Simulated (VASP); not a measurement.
# LuAgO2 (R-3m) in VASP: notebook

LuAgO2 is run at these levels: r2SCAN; tasks: single point.

Program: VASP 6.6.1. These are calculated values, not measurements. Logs are shortened: lines on timing, memory, paths and dates and some standing lists are left out, and cuts for length are marked.

## (1) The cell of the first run

It takes space group R-3m (No. 166, trigonal). Conventional cell: a = 3.400 Å, b = 3.400 Å, c = 18.700 Å, α = 90.00°, β = 90.00°, γ = 120.00°. Lu (site symmetry -3m) has 6 O at 2.23 Å within 2.9 Å. Ag (site symmetry -3m) has 2 O at 2.07 Å within 2.7 Å. Within 2.7 Å of O (site symmetry 3m) lie 1 Ag at 2.07 Å and 3 Lu at 2.23 Å.

## (2) Single point, r2SCAN

POSCAR reads:

```
LuAgO2
1.0
    1.6997982859      0.9813789979      6.2333926115
   -1.6997982859      0.9813789979      6.2333926115
    0.0000000000     -1.9627579958      6.2333926115
Lu Ag O
1 1 2
Direct
    0.5000000000      0.5000000000      0.5000000000
    0.0000000000      0.0000000000      0.0000000000
    0.8894113062      0.8894113062      0.8894113062
    0.1105886938      0.1105886938      0.1105886938
```

INCAR.step1 reads:

```
PREC = Accurate
ENCUT = 520
ISMEAR = 0
SIGMA = 0.01
LREAL = F
LASPH = T
NELM = 100
NBANDS = 32
GGA = PE
ALGO = Normal
EDIFF = 1E-4
LWAVE = T
LCHARG = F
```

INCAR.step2 reads:

```
PREC = Accurate
ENCUT = 520
EDIFF = 1E-6
ISMEAR = 0
SIGMA = 0.01
LREAL = F
LASPH = T
NELM = 100
ALGO = Normal
ISIF = 2
LWAVE = F
LCHARG = T
METAGGA = R2SCAN
LMIXTAU = T
LELF = T
LVHAR = T
NBANDS = 32
ISTART = 1
```

KPOINTS reads:

```
regular mesh
0
Gamma
  8 8 8
```

Potentials or basis: VASP PAW PBE potentials, release 64 (Lu, Ag, O).

Started as:

```bash
$ cat potpaw_PBE.64/Lu/POTCAR potpaw_PBE.64/Ag/POTCAR potpaw_PBE.64/O/POTCAR > POTCAR
$ cp INCAR.step1 INCAR
$ mpirun -np 1 vasp_std > vasp.out
$ cp INCAR.step2 INCAR
$ mpirun -np 1 vasp_std > vasp.out
```

OUTCAR:

```text
PREC = Accurate
   ENCUT = 520
   EDIFF = 1E-6
   ISMEAR = 0
   LREAL = F
   LASPH = T
   NELM = 100
   ISIF = 2
   METAGGA = R2SCAN
   ISTART = 1

 ion  position               nearest neighbor table
   1  0.500  0.500  0.500-   4 2.23   3 2.23   4 2.23   4 2.23   3 2.23   3 2.23   2 3.68   2 3.68
                             2 3.68   2 3.68   2 3.68   2 3.68
   2  0.000  0.000  0.000-   3 2.07   4 2.07   1 3.68   1 3.68   1 3.68   1 3.68   1 3.68   1 3.68

   3  0.889  0.889  0.889-   2 2.07   1 2.23   1 2.23   1 2.23
   4  0.111  0.111  0.111-   2 2.07   1 2.23   1 2.23   1 2.23

  LATTYP: Found a trigonal (rhomboedric) cell.
 ALAT       =     6.5351053855
 COS(alpha) =     0.8646932138

  Lattice vectors:

 A1 = (   1.6997982859,   0.9813789979,   6.2333926115)
 A2 = (  -1.6997982859,   0.9813789979,   6.2333926115)
 A3 = (   0.0000000000,  -1.9627579958,   6.2333926115)

Analysis of symmetry for initial positions (statically):
=====================================================================
 Subroutine PRICEL returns:
 Original cell was already a primitive cell.

 Routine SETGRP: Setting up the symmetry group for a
 trigonal (rhombohedral) supercell.

 Subroutine GETGRP returns: Found 12 space group operations
 (whereof 12 operations were pure point group operations)
 out of a pool of 12 trial point group operations.

The static configuration has the point symmetry D_3d.

Analysis of symmetry for dynamics (positions and initial velocities):
=====================================================================
 Subroutine PRICEL returns:
 Original cell was already a primitive cell.

 Routine SETGRP: Setting up the symmetry group for a
 trigonal (rhombohedral) supercell.

 Subroutine GETGRP returns: Found 12 space group operations
 (whereof 12 operations were pure point group operations)
 out of a pool of 12 trial point group operations.

The dynamic configuration has the point symmetry D_3d.

 Subroutine INISYM returns: Found 12 space group operations
 (whereof 12 operations are pure point group operations),
 and found     1 'primitive' translations

----------------------------------------------------------------------------------------

                                     Primitive cell

  volume of cell :      62.3893

  direct lattice vectors                    reciprocal lattice vectors
     1.699798286  0.981378998  6.233392612     0.294152550  0.169829054  0.053475427
    -1.699798286  0.981378998  6.233392612    -0.294152550  0.169829054  0.053475427
     0.000000000 -1.962757996  6.233392612     0.000000000 -0.339658108  0.053475427

  length of vectors
     6.535105385  6.535105385  6.535105385     0.343841899  0.343841899  0.343841899

  position of ions in fractional coordinates (direct lattice)
     0.500000000  0.500000000  0.500000000
     0.000000000  0.000000000  0.000000000
     0.889411306  0.889411306  0.889411306
     0.110588694  0.110588694  0.110588694

  ion indices of the primitive-cell ions
   primitive index   ion index
                 1           1
                 2           2
                 3           3
                 4           4

----------------------------------------------------------------------------------------

 KPOINTS: regular mesh

Automatic generation of k-mesh.
 Grid dimensions read from file:
 generate k-points for:    8    8    8

 Generating k-lattice:

  Cartesian coordinates                     Fractional coordinates (reciprocal lattice)
     0.036769069  0.021228632  0.006684428     0.125000000 -0.000000000  0.000000000
    -0.036769069  0.021228632  0.006684428    -0.000000000  0.125000000  0.000000000
     0.000000000 -0.042457263  0.006684428     0.000000000  0.000000000  0.125000000

  Length of vectors
     0.042980237  0.042980237  0.042980237

  Shift w.r.t. Gamma in fractional coordinates (k-lattice)
     0.000000000  0.000000000  0.000000000

 Subroutine IBZKPT returns following result:
 ===========================================

 Found     65 irreducible k-points:

 Following reciprocal coordinates:
            Coordinates               Weight
  0.000000  0.000000  0.000000      1.000000
  0.125000 -0.000000  0.000000      6.000000
  0.250000 -0.000000  0.000000      6.000000
  0.375000 -0.000000  0.000000      6.000000
  0.500000 -0.000000  0.000000      3.000000
  0.125000  0.125000  0.000000      6.000000
[... 16 lines left out ...]
  0.250000  0.125000  0.125000      6.000000
  0.375000  0.125000  0.125000      6.000000
 [... further k-points ...]
   k-points           NKPTS =     65   k-points in BZ     NKDIM =     65   number of bands    NBANDS=     32
   number of dos      NEDOS =    301   number of ions     NIONS =      4
   total plane-waves  NPLWV = 125000
   dimension x,y,z NGX =    50 NGY =   50 NGZ =   50
   dimension x,y,z NGXF=   100 NGYF=  100 NGZF=  100
   ions per type =               1   1   2
   NGX,Y,Z   is equivalent  to a cutoff of  12.72, 12.72, 12.72 a.u.
   NGXF,Y,Z  is equivalent  to a cutoff of  25.44, 25.44, 25.44 a.u.
 SYSTEM =  unknown system
   PREC   = accura    normal or accurate (medium, high low for compatibility)
   ISTART =      1    job   : 0-new  1-cont  2-samecut
   ICHARG =      0    charge: 1-file 2-atom 10-const
   ISPIN  =      1    spin polarized calculation?
   LNONCOLLINEAR =      F non collinear calculations
   LSORBIT =      F    spin-orbit coupling
   LASPH  =      T    aspherical Exc in radial PAW
   ENCUT  =  520.0 eV  38.22 Ry    6.18 a.u.  12.15 12.15 12.15*2*pi/ulx,y,z
   NELM   =    100;   NELMIN=  2; NELMDL=  0     # of ELM steps
   EDIFF  = 0.1E-05   stopping-criterion for ELM
   LREAL  =      F    real-space projection
   EDIFFG = 0.1E-04   stopping-criterion for IOM
   NSW    =      0    number of steps for IOM
   IBRION =     -1    ionic relax: 0-MD 1-quasi-New 2-CG
   NFREE  =      0    steps in history (QN), initial steepest desc. (CG)
   ISIF   =      2    stress and relaxation
   ISYM   =      2    0-nonsym 1-usesym 2-fastsym
   POTIM  = 0.5000    time-step for ionic-motion
   TEBEG  =    0.0;   TEEND  =   0.0 temperature during run
   PSTRESS=    0.0 pullay stress
   NELECT =      48.0000    total number of electrons
   NUPDOWN=      -1.0000    fix difference up-down
   EMIN   =  10.00;   EMAX   =-10.00  energy-range for DOS
   EFERMI =   0.00;   METHOD = LEGACY
   ISMEAR =     0;   SIGMA  =   0.01  broadening in eV -4-tet -1-fermi 0-gaus
   EFERMI_NEDOS =   21; number of points for ismear=-14 and -15
   IALGO  =     38    algorithm
   IMIX   =      4    mixing-type and parameters
     AMIX     =   0.40;   BMIX     =  1.00
     AMIX_MAG =   1.60;   BMIX_MAG =  1.00
  volume/ion in A,a.u.               =      15.60       105.26
  Fermi-wavevector in a.u.,A,eV,Ry     =   1.500094  2.834768 30.616966  2.250283
  Thomas-Fermi vector in A             =   2.611639
   LORBIT       =      0    0 simple, 1 ext, 2 COOP (PROOUT), +10 PAW based schemes
   METAGGA = R2SCAN    functional components
   LHFCALC =     F    Hartree Fock is set to
   AEXX    =    0.0000 exact exchange contribution
   IVDW    =     0    specifies the selected vdW correction
   LEPSILON=     F    determine dielectric tensor
   LRPA    =     F    only Hartree local field effects (RPA)
 non-spin polarized calculation
 Gauss-broadening in eV      SIGMA  =   0.01
  energy-cutoff  :      520.00
  volume of cell :       62.39
 maximum number of plane-waves:      1694
 NGX is ok and might be reduce to    50
   NGX = 25   NGY = 25   NGZ = 25

 number of electron      47.9999996 magnetization

 Free energy of the ion-electron system (eV)
  ---------------------------------------------------
  ext. energy  EPLUGINS =         0.00000000
  ---------------------------------------------------
  free energy    TOTEN  =       -81.29234338 eV

  energy without entropy =      -81.29234338  energy(sigma->0) =      -81.29234338

 E-fermi :   2.3635     XC(G=0): -11.5227

 val. band max:        2.1918078250   @ k =   0.5000  -0.0000   0.0000
 cond. band min:       4.6694970334   @ k =   0.0000   0.0000   0.0000
 fundamental gap:      2.4776892084
 Fermi energy:         2.3635200869

 k-point     1 :       0.0000    0.0000    0.0000
  band No.  band energies     occupation
      1     -53.0741      2.00000
      2     -23.5100      2.00000
      3     -22.9445      2.00000
      4     -22.9445      2.00000
      5     -16.4359      2.00000
      6     -15.1093      2.00000
[... 24 lines left out ...]
     31      13.2662      0.00000
     32      13.2662      0.00000

 k-point     2 :       0.1250   -0.0000    0.0000
  band No.  band energies     occupation
      1     -53.0694      2.00000
      2     -23.4748      2.00000
      3     -23.0885      2.00000
      4     -22.9649      2.00000
      5     -16.2443      2.00000
      6     -15.2070      2.00000
[... 24 lines left out ...]
     31      13.2969      0.00000
     32      13.4026      0.00000

 k-point     3 :       0.2500   -0.0000    0.0000
  band No.  band energies     occupation
      1     -53.0583      2.00000
      2     -23.4428      2.00000
      3     -23.3518      2.00000
      4     -23.0138      2.00000
      5     -15.8516      2.00000
      6     -15.3977      2.00000
[... 24 lines left out ...]
     31      13.4236      0.00000
     32      13.5652      0.00000

 k-point     4 :       0.3750   -0.0000    0.0000
  band No.  band energies     occupation
      1     -53.0471      2.00000
      2     -23.7098      2.00000
      3     -23.2800      2.00000
      4     -23.0622      2.00000
      5     -15.8159      2.00000
      6     -15.2577      2.00000
[... 24 lines left out ...]
     31      13.5842      0.00000
     32      14.0088      0.00000

 k-point     5 :       0.5000   -0.0000    0.0000
  band No.  band energies     occupation
      1     -53.0424      2.00000
      2     -23.8214      2.00000
      3     -23.2405      2.00000
      4     -23.0820      2.00000
      5     -15.8952      2.00000
      6     -15.1111      2.00000
[... 584 lines left out ...]
     31      13.1948      0.00000
     32      13.8030      0.00000

 k-point    22 :       0.1250    0.1250    0.1250
  band No.  band energies     occupation
      1     -53.0740      2.00000
      2     -23.5105      2.00000
      3     -22.9445      2.00000
      4     -22.9445      2.00000
      5     -16.4180      2.00000
      6     -15.1322      2.00000
[... 24 lines left out ...]
     31      13.2359      0.00000
     32      13.2359      0.00000

 k-point    23 :       0.2500    0.1250    0.1250
  band No.  band energies     occupation
      1     -53.0694      2.00000
      2     -23.4756      2.00000
      3     -23.0884      2.00000
      4     -22.9649      2.00000
      5     -16.2137      2.00000
      6     -15.2445      2.00000
[... 24 lines left out ...]
     31      13.2455      0.00000
     32      13.3926      0.00000

 k-point    24 :       0.3750    0.1250    0.1250
  band No.  band energies     occupation
      1     -53.0583      2.00000
      2     -23.4434      2.00000
      3     -23.3516      2.00000
      4     -23.0139      2.00000
      5     -15.7963      2.00000
      6     -15.4582      2.00000
[... 24 lines left out ...]
     31      13.3438      0.00000
     32      13.4718      0.00000

 [... further k-points ...]
[... 5 lines left out ...]
  --------------------------------------------------------------------------------------
  -------------------------------------------------------------------------------------
  Total        0.4075610      0.4075610      0.1722784      0.0000000      0.0000000      0.0000000
  in kB       10.4663040     10.4663040      4.4241663      0.0000000      0.0000000      0.0000000
  external PRESSURE =       8.4522581 kB  Pullay stress =       0.0000000 kB

 VOLUME and BASIS-vectors are now :
 -----------------------------------------------------------------------------
  energy-cutoff  :      520.00
  volume of cell :       62.39
      direct lattice vectors                 reciprocal lattice vectors
     1.699798286  0.981378998  6.233392612     0.294152550  0.169829054  0.053475427
    -1.699798286  0.981378998  6.233392612    -0.294152550  0.169829054  0.053475427
     0.000000000 -1.962757996  6.233392612     0.000000000 -0.339658108  0.053475427

 POSITION                                       TOTAL-FORCE (eV/Angst)
 -----------------------------------------------------------------------------------
      0.00000      0.00000      9.35009         0.000000      0.000000      0.000000
      0.00000      0.00000      0.00000        -0.000000      0.000000      0.000000
      0.00000      0.00000     16.63215        -0.000000     -0.000000      0.123007
      0.00000      0.00000      2.06803        -0.000000      0.000000     -0.123007
 -----------------------------------------------------------------------------------
    total drift:                               -0.000000     -0.000000      0.000000

  FREE ENERGIE OF THE ION-ELECTRON SYSTEM (eV)
  ---------------------------------------------------
  free  energy   TOTEN  =       -81.2923433789 eV

  energy  without entropy=      -81.2923433789  energy(sigma->0) =      -81.29234338
```

It took 20 min on 1 thread of AMD EPYC 9R45 (Zen 5), shared host; peak memory 0.47 GiB.

What came out:

```yaml
Free_energy: -81.2923 eV
Pressure: 0.8 GPa
Largest_force: 0.123 eV/Å
Band_gap_on_the_k_mesh: 2.48 eV (least direct gap 3.29 eV)
```

Forces on the atoms (eV/Å):
```
Lu   0.000  0.000  0.000
Ag   0.000  0.000  0.000
O    0.000  0.000  0.123
O    0.000  0.000 -0.123
```

Caveat: the PAW data sets were made with another functional, which shifts forces and pressure a little; spin-orbit coupling is left out, which moves the levels of the heavy elements. A k mesh can miss the band edges.

## (3) Single point, r2SCAN

This run uses another cell than the first one, of 15.87 Å³/atom.

POSCAR reads:

```
LuAgO2
1.0
    1.7120266168      0.9884390281      6.2520550606
   -1.7120266168      0.9884390281      6.2520550606
    0.0000000000     -1.9768780561      6.2520550606
Lu Ag O
1 1 2
Direct
    0.5000000000      0.5000000000      0.5000000000
    0.0000000000      0.0000000000      0.0000000000
    0.8891709002      0.8891709002      0.8891709002
    0.1108290998      0.1108290998      0.1108290998
```

INCAR.step1 reads:

```
SYSTEM = LuAgO2
PREC = Accurate
ENCUT = 770
ISMEAR = 0
SIGMA = 0.01
LREAL = .FALSE.
LASPH = .TRUE.
NELM = 120
NBANDS = 36
GGA = PE
ALGO = Normal
EDIFF = 1E-5
LWAVE = .TRUE.
LCHARG = .FALSE.
GGA_COMPAT = .FALSE.
```

INCAR.step2 reads:

```
SYSTEM = LuAgO2
PREC = Accurate
ENCUT = 770
EDIFF = 1E-6
ISMEAR = 0
SIGMA = 0.01
LREAL = .FALSE.
LASPH = .TRUE.
NELM = 120
ALGO = Normal
ISIF = 2
LWAVE = .FALSE.
LCHARG = .FALSE.
METAGGA = R2SCAN
LMIXTAU = .TRUE.
NBANDS = 36
ISTART = 1
GGA_COMPAT = .FALSE.
```

KPOINTS reads:

```
Automatic mesh
0
G
  8 8 8
  0 0 0
```

Potentials or basis: VASP PAW PBE potentials, release 64 (Lu, Ag_sv_GW, O).

Started as:

```bash
$ cat potpaw_PBE.64/Lu/POTCAR potpaw_PBE.64/Ag_sv_GW/POTCAR potpaw_PBE.64/O/POTCAR > POTCAR
$ cp INCAR.step1 INCAR
$ mpirun -np 1 vasp_std > vasp.out
$ cp INCAR.step2 INCAR
$ mpirun -np 1 vasp_std > vasp.out
```

OUTCAR:

```text
SYSTEM = LuAgO2
   PREC = Accurate
   ENCUT = 770
   EDIFF = 1E-6
   ISMEAR = 0
   LREAL = .FALSE.
   LASPH = .TRUE.
   NELM = 120
   ISIF = 2
   METAGGA = R2SCAN
   ISTART = 1

 ion  position               nearest neighbor table
   1  0.500  0.500  0.500-   4 2.24   4 2.24   3 2.24   3 2.24   4 2.24   3 2.24
   2  0.000  0.000  0.000-   3 2.08   4 2.08
   3  0.889  0.889  0.889-   2 2.08   1 2.24   1 2.24   1 2.24
   4  0.111  0.111  0.111-   2 2.08   1 2.24   1 2.24   1 2.24

  LATTYP: Found a trigonal (rhomboedric) cell.
 ALAT       =     6.5571517696
 COS(alpha) =     0.8636608605

  Lattice vectors:

 A1 = (   1.7120266168,   0.9884390281,   6.2520550606)
 A2 = (  -1.7120266168,   0.9884390281,   6.2520550606)
 A3 = (   0.0000000000,  -1.9768780561,   6.2520550606)

Analysis of symmetry for initial positions (statically):
=====================================================================
 Subroutine PRICEL returns:
 Original cell was already a primitive cell.

 Routine SETGRP: Setting up the symmetry group for a
[... 166 lines left out ...]
  ext. energy  EPLUGINS =         0.00000000
  ---------------------------------------------------
  free energy    TOTEN  =       -79.23369664 eV

  energy without entropy =      -79.23369664  energy(sigma->0) =      -79.23369664

 E-fermi :   1.9462     XC(G=0): -11.4994

 val. band max:        1.6966086188   @ k =   0.5000   0.0000   0.0000
 cond. band min:       4.1526649843   @ k =   0.0000   0.0000   0.0000
 fundamental gap:      2.4560563656
 Fermi energy:         1.9462495534

 k-point     1 :       0.0000    0.0000    0.0000
  band No.  band energies     occupation
      1     -91.0105      2.00000
      2     -53.6806      2.00000
      3     -53.6124      2.00000
      4     -53.6124      2.00000
      5     -53.5795      2.00000
      6     -23.9879      2.00000
[... 925 lines left out ...]
     35      12.7740      0.00000
     36      12.8885      0.00000

 [... further k-points ...]
[... 5 lines left out ...]
  --------------------------------------------------------------------------------------
  -------------------------------------------------------------------------------------
  Total       -0.4194536     -0.4194536     -0.6544770     -0.0000000     -0.0000000      0.0000000
  in kB      -10.5866859    -10.5866859    -16.5184969     -0.0000000     -0.0000000      0.0000000
  external PRESSURE =     -12.5639562 kB  Pullay stress =       0.0000000 kB

 VOLUME and BASIS-vectors are now :
 -----------------------------------------------------------------------------
  energy-cutoff  :      770.00
  volume of cell :       63.48
      direct lattice vectors                 reciprocal lattice vectors
     1.712026617  0.988439028  6.252055061     0.292051534  0.168616032  0.053315803
    -1.712026617  0.988439028  6.252055061    -0.292051534  0.168616032  0.053315803
     0.000000000 -1.976878056  6.252055061     0.000000000 -0.337232064  0.053315803

 POSITION                                       TOTAL-FORCE (eV/Angst)
 -----------------------------------------------------------------------------------
      0.00000      0.00000      9.37808         0.000000     -0.000000     -0.000000
      0.00000      0.00000      0.00000        -0.000000     -0.000000      0.000000
      0.00000      0.00000     16.67744        -0.000000      0.000000      0.113543
      0.00000      0.00000      2.07873        -0.000000     -0.000000     -0.113543
 -----------------------------------------------------------------------------------
    total drift:                                0.000000      0.000000      0.000000

  FREE ENERGIE OF THE ION-ELECTRON SYSTEM (eV)
  ---------------------------------------------------
  free  energy   TOTEN  =       -79.2336966420 eV

  energy  without entropy=      -79.2336966420  energy(sigma->0) =      -79.23369664
```

Wall time 30 min (1 thread of Intel Xeon 6975P-C (Granite Rapids), shared host); peak memory 0.81 GiB.

What came out:

```yaml
Free_energy: -79.2337 eV
Pressure: -1.3 GPa
Largest_force: 0.114 eV/Å
Band_gap_on_the_k_mesh: 2.46 eV (least direct gap 3.24 eV)
```

Forces in eV/Å, atoms in the order of the input:
```
Lu   0.000  0.000  0.000
Ag   0.000  0.000  0.000
O    0.000  0.000  0.114
O    0.000  0.000 -0.114
```

Caveat: the PAW data sets were made with another functional, which shifts forces and pressure a little; spin-orbit coupling is left out, which moves the levels of the heavy elements. A k mesh can miss the band edges.
